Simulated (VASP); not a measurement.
# GaFe3 (Fm-3m) in VASP: single point with PBEsol

Aim: the single point of GaFe3 with PBEsol.

Program: VASP 6.6.1. These are calculated values, not measurements. Logs are shortened: lines on timing, memory, paths and dates and some standing lists are left out, and cuts for length are marked.

**1. The cell of the first run**

The structure is cubic, space group Fm-3m (No. 225). Conventional cell: a = 5.899 Å, b = 5.899 Å, c = 5.899 Å, α = 90.00°, β = 90.00°, γ = 90.00°. Ga (site symmetry m-3m) has 14 Fe at 2.55 to 2.95 Å within 3.4 Å. Fe (site symmetry m-3m) has 8 Fe at 2.55 Å and 6 Ga at 2.95 Å within 3.4 Å. Fe (site symmetry -43m) has 4 Ga at 2.55 Å and 10 Fe at 2.55 to 2.95 Å within 3.4 Å.

**2. Single point, PBEsol, collinear spin, ferromagnetic start**

Contents of INCAR:

```
SYSTEM = GaFe3
PREC = Accurate
ENCUT = 520
EDIFF = 1E-6
ISMEAR = -1
SIGMA = 0.1
LREAL = .False.
LASPH = .True.
NELM = 150
ALGO = Normal
ISIF = 2
LWAVE = .False.
LCHARG = .False.
ISPIN = 2
MAGMOM = 0 2.4 2 2
LORBIT = 11
LMAXMIX = 4
GGA = PS
NBANDS = 30
```

Contents of KPOINTS:

```
regular mesh
0
Gamma
  12 12 12
  0 0 0
```

Contents of POSCAR:

```
GaFe3
1.0
    0.0000000000      2.9494258800      2.9494258800
    2.9494258800      0.0000000000      2.9494258800
    2.9494258800      2.9494258800      0.0000000000
Ga Fe
1 3
Direct
    0.0000000000      0.0000000000      0.0000000000
    0.5000000000      0.5000000000      0.5000000000
    0.7500000000      0.7500000000      0.7500000000
    0.2500000000      0.2500000000      0.2500000000
```

Potentials or basis: VASP PAW PBE potentials, release 64 (Ga_d, Fe).

Started as:

```console
> cat potpaw_PBE.64/Ga_d/POTCAR potpaw_PBE.64/Fe/POTCAR > POTCAR
> mpirun -np 1 vasp_std > vasp.out
```

OUTCAR:

```text
SYSTEM = GaFe3
   PREC = Accurate
   ENCUT = 520
   EDIFF = 1E-6
   ISMEAR = -1
   LREAL = .False.
   LASPH = .True.
   NELM = 150
   ISIF = 2
   ISPIN = 2
   LORBIT = 11
   GGA = PS

 ion  position               nearest neighbor table
   1  0.000  0.000  0.000-   3 2.55   3 2.55   3 2.55   3 2.55   4 2.55   4 2.55   4 2.55   4 2.55
                             2 2.95   2 2.95   2 2.95   2 2.95   2 2.95   2 2.95
   2  0.500  0.500  0.500-   4 2.55   4 2.55   4 2.55   3 2.55   4 2.55   3 2.55   3 2.55   3 2.55
                             1 2.95   1 2.95   1 2.95   1 2.95   1 2.95   1 2.95
   3  0.750  0.750  0.750-   2 2.55   2 2.55   2 2.55   1 2.55   2 2.55   1 2.55   1 2.55   1 2.55
                             4 2.95   4 2.95   4 2.95   4 2.95   4 2.95   4 2.95
   4  0.250  0.250  0.250-   1 2.55   1 2.55   1 2.55   1 2.55   2 2.55   2 2.55   2 2.55   2 2.55
                             3 2.95   3 2.95   3 2.95   3 2.95   3 2.95   3 2.95

  LATTYP: Found a face centered cubic cell.
 ALAT       =     5.8988517600

  Lattice vectors:

 A1 = (   0.0000000000,   2.9494258800,   2.9494258800)
 A2 = (   2.9494258800,   0.0000000000,   2.9494258800)
 A3 = (   2.9494258800,   2.9494258800,   0.0000000000)

Analysis of symmetry for initial positions (statically):
=====================================================================
 Subroutine PRICEL returns:
 Original cell was already a primitive cell.

 Routine SETGRP: Setting up the symmetry group for a
 face centered cubic supercell.

 Subroutine GETGRP returns: Found 48 space group operations
 (whereof 48 operations were pure point group operations)
 out of a pool of 48 trial point group operations.

The static configuration has the point symmetry O_h .

Analysis of symmetry for dynamics (positions and initial velocities):
=====================================================================
 Subroutine PRICEL returns:
 Original cell was already a primitive cell.

 Routine SETGRP: Setting up the symmetry group for a
 face centered cubic supercell.

 Subroutine GETGRP returns: Found 48 space group operations
 (whereof 48 operations were pure point group operations)
 out of a pool of 48 trial point group operations.

The dynamic configuration has the point symmetry O_h .

Analysis of structural, dynamic, and magnetic symmetry:
=====================================================================
 Subroutine PRICEL returns:
 Original cell was already a primitive cell.

 Routine SETGRP: Setting up the symmetry group for a
 face centered cubic supercell.

 Subroutine GETGRP returns: Found 48 space group operations
 (whereof 48 operations were pure point group operations)
 out of a pool of 48 trial point group operations.

The overall configuration has the point symmetry O_h .

 Subroutine INISYM returns: Found 48 space group operations
 (whereof 48 operations are pure point group operations),
 and found     1 'primitive' translations

----------------------------------------------------------------------------------------

                                     Primitive cell

  volume of cell :      51.3148

  direct lattice vectors                    reciprocal lattice vectors
     0.000000000  2.949425880  2.949425880    -0.169524518  0.169524518  0.169524518
     2.949425880  0.000000000  2.949425880     0.169524518 -0.169524518  0.169524518
     2.949425880  2.949425880  0.000000000     0.169524518  0.169524518 -0.169524518

  length of vectors
     4.171118081  4.171118081  4.171118081     0.293625078  0.293625078  0.293625078

  position of ions in fractional coordinates (direct lattice)
     0.000000000  0.000000000  0.000000000
     0.500000000  0.500000000  0.500000000
     0.750000000  0.750000000  0.750000000
     0.250000000  0.250000000  0.250000000

  ion indices of the primitive-cell ions
   primitive index   ion index
                 1           1
                 2           2
                 3           3
                 4           4

----------------------------------------------------------------------------------------

 KPOINTS: regular mesh

Automatic generation of k-mesh.
 Grid dimensions read from file:
 generate k-points for:   12   12   12

 Generating k-lattice:

  Cartesian coordinates                     Fractional coordinates (reciprocal lattice)
    -0.014127043  0.014127043  0.014127043     0.083333333  0.000000000  0.000000000
     0.014127043 -0.014127043  0.014127043     0.000000000  0.083333333  0.000000000
     0.014127043  0.014127043 -0.014127043     0.000000000  0.000000000  0.083333333

  Length of vectors
     0.024468756  0.024468756  0.024468756

  Shift w.r.t. Gamma in fractional coordinates (k-lattice)
     0.000000000  0.000000000  0.000000000

 Subroutine IBZKPT returns following result:
 ===========================================

 Found     72 irreducible k-points:

 Following reciprocal coordinates:
            Coordinates               Weight
  0.000000  0.000000  0.000000      1.000000
  0.083333  0.000000  0.000000      8.000000
  0.166667  0.000000  0.000000      8.000000
  0.250000  0.000000  0.000000      8.000000
  0.333333  0.000000  0.000000      8.000000
  0.416667  0.000000  0.000000      8.000000
[... 16 lines left out ...]
  0.500000  0.166667  0.000000     24.000000
 -0.416667  0.166667  0.000000     24.000000
 [... further k-points ...]
   k-points           NKPTS =     72   k-points in BZ     NKDIM =     72   number of bands    NBANDS=     30
   number of dos      NEDOS =    301   number of ions     NIONS =      4
   total plane-waves  NPLWV =  32768
   dimension x,y,z NGX =    32 NGY =   32 NGZ =   32
   dimension x,y,z NGXF=    64 NGYF=   64 NGZF=   64
   ions per type =               1   3
   NGX,Y,Z   is equivalent  to a cutoff of  12.75, 12.75, 12.75 a.u.
   NGXF,Y,Z  is equivalent  to a cutoff of  25.51, 25.51, 25.51 a.u.
 SYSTEM =  GaFe3
   PREC   = accura    normal or accurate (medium, high low for compatibility)
   ISTART =      0    job   : 0-new  1-cont  2-samecut
   ICHARG =      2    charge: 1-file 2-atom 10-const
   ISPIN  =      2    spin polarized calculation?
   LNONCOLLINEAR =      F non collinear calculations
   LSORBIT =      F    spin-orbit coupling
   LASPH  =      T    aspherical Exc in radial PAW
   ENCUT  =  520.0 eV  38.22 Ry    6.18 a.u.   7.76  7.76  7.76*2*pi/ulx,y,z
   NELM   =    150;   NELMIN=  2; NELMDL= -5     # of ELM steps
   EDIFF  = 0.1E-05   stopping-criterion for ELM
   LREAL  =      F    real-space projection
   EDIFFG = 0.1E-04   stopping-criterion for IOM
   NSW    =      0    number of steps for IOM
   IBRION =     -1    ionic relax: 0-MD 1-quasi-New 2-CG
   NFREE  =      0    steps in history (QN), initial steepest desc. (CG)
   ISIF   =      2    stress and relaxation
   ISYM   =      2    0-nonsym 1-usesym 2-fastsym
   POTIM  = 0.5000    time-step for ionic-motion
   TEBEG  =    0.0;   TEEND  =   0.0 temperature during run
   PSTRESS=    0.0 pullay stress
   NELECT =      37.0000    total number of electrons
   NUPDOWN=      -1.0000    fix difference up-down
   EMIN   =  10.00;   EMAX   =-10.00  energy-range for DOS
   EFERMI =   0.00;   METHOD = LEGACY
   ISMEAR =    -1;   SIGMA  =   0.10  broadening in eV -4-tet -1-fermi 0-gaus
   EFERMI_NEDOS =   21; number of points for ismear=-14 and -15
   IALGO  =     38    algorithm
   IMIX   =      4    mixing-type and parameters
     AMIX     =   0.40;   BMIX     =  1.00
     AMIX_MAG =   1.60;   BMIX_MAG =  1.00
  volume/ion in A,a.u.               =      12.83        86.57
  Fermi-wavevector in a.u.,A,eV,Ry     =   1.468006  2.774130 29.321133  2.155043
  Thomas-Fermi vector in A             =   2.583556
   LORBIT       =     11    0 simple, 1 ext, 2 COOP (PROOUT), +10 PAW based schemes
   GGA     = PS    functional components
   LHFCALC =     F    Hartree Fock is set to
   AEXX    =    0.0000 exact exchange contribution
   IVDW    =     0    specifies the selected vdW correction
   LEPSILON=     F    determine dielectric tensor
   LRPA    =     F    only Hartree local field effects (RPA)
 spin polarized calculation
  energy-cutoff  :      520.00
  volume of cell :       51.31
 maximum number of plane-waves:      1411
   NGX = 15   NGY = 15   NGZ = 15

 number of electron      37.0000006 magnetization       6.7975995

 Free energy of the ion-electron system (eV)
  ---------------------------------------------------
  ext. energy  EPLUGINS =         0.00000000
  ---------------------------------------------------
  free energy    TOTEN  =       -30.33961123 eV

  energy without entropy =      -30.20094449  energy(sigma->0) =      -30.27027786

 E-fermi :   5.8494     XC(G=0): -12.7545

 val. band max:        5.8452283046   @ k =   0.4167   0.1667   0.0000
 cond. band min:       5.8503909950   @ k =  -0.4167   0.4167   0.1667
 fundamental gap:      0.0051626904
 Fermi energy:         5.8494251121

 spin component 1

 k-point     1 :       0.0000    0.0000    0.0000
  band No.  band energies     occupation
      1      -8.5523      1.00000
      2      -8.5523      1.00000
      3      -8.5523      1.00000
      4      -8.5052      1.00000
      5      -8.5052      1.00000
      6      -4.1170      1.00000
[... 781 lines left out ...]
     29      16.3912      0.00000
     30      16.8852      0.00000

 [... further k-points ...]

 spin component 2

 k-point     1 :       0.0000    0.0000    0.0000
  band No.  band energies     occupation
      1      -8.5650      1.00000
      2      -8.5650      1.00000
      3      -8.5650      1.00000
      4      -8.5312      1.00000
      5      -8.5312      1.00000
      6      -4.0295      1.00000
[... 781 lines left out ...]
     29      16.9721      0.00000
     30      17.4656      0.00000

 [... further k-points ...]
[... 5 lines left out ...]
  --------------------------------------------------------------------------------------
  -------------------------------------------------------------------------------------
  Total       -5.1492484     -5.1492484     -5.1492484     -0.0000000      0.0000000     -0.0000000
  in kB     -160.7725768   -160.7725768   -160.7725768     -0.0000000      0.0000000     -0.0000000
  external PRESSURE =    -160.7725768 kB  Pullay stress =       0.0000000 kB

 VOLUME and BASIS-vectors are now :
 -----------------------------------------------------------------------------
  energy-cutoff  :      520.00
  volume of cell :       51.31
      direct lattice vectors                 reciprocal lattice vectors
     0.000000000  2.949425880  2.949425880    -0.169524518  0.169524518  0.169524518
     2.949425880  0.000000000  2.949425880     0.169524518 -0.169524518  0.169524518
     2.949425880  2.949425880  0.000000000     0.169524518  0.169524518 -0.169524518

 POSITION                                       TOTAL-FORCE (eV/Angst)
 -----------------------------------------------------------------------------------
      0.00000      0.00000      0.00000        -0.000000      0.000000     -0.000000
      2.94943      2.94943      2.94943        -0.000000      0.000000     -0.000000
      4.42414      4.42414      4.42414         0.000000      0.000000      0.000000
      1.47471      1.47471      1.47471        -0.000000     -0.000000     -0.000000
 -----------------------------------------------------------------------------------
    total drift:                                0.000000     -0.000000      0.000000

  FREE ENERGIE OF THE ION-ELECTRON SYSTEM (eV)
  ---------------------------------------------------
  free  energy   TOTEN  =       -30.3396112344 eV

  energy  without entropy=      -30.2009444926  energy(sigma->0) =      -30.27027786

 total charge

# of ion       s       p       d       tot
------------------------------------------
    1        0.859   0.872  10.013  11.743
    2        0.439   0.443   6.202   7.084
    3        0.403   0.454   6.255   7.113
    4        0.403   0.454   6.255   7.113
--------------------------------------------------
tot          2.104   2.224  28.724  33.052

 magnetization (x)

# of ion       s       p       d       tot
------------------------------------------
    1       -0.015  -0.088  -0.000  -0.103
    2       -0.014  -0.030   2.511   2.467
    3       -0.000  -0.028   2.260   2.232
    4       -0.000  -0.028   2.260   2.232
--------------------------------------------------
tot         -0.029  -0.175   7.031   6.828
```

It took 89 s on 1 thread of Intel Xeon 6975P-C (Granite Rapids), shared host; peak memory 0.32 GiB.

What came out:

* Free energy: -30.3396 eV
* Pressure: -16.1 GPa
* Net moment: 6.80 μB per cell
* Site moments: Ga -0.10; Fe +2.47, +2.23 (each value once) μB
* Valence electrons inside the program's atomic spheres: Ga 11.74; Fe 7.08, 7.11 (each value once)

Caveat: the cell stands under tension; the PAW data sets were made with another functional, which shifts forces and pressure a little.
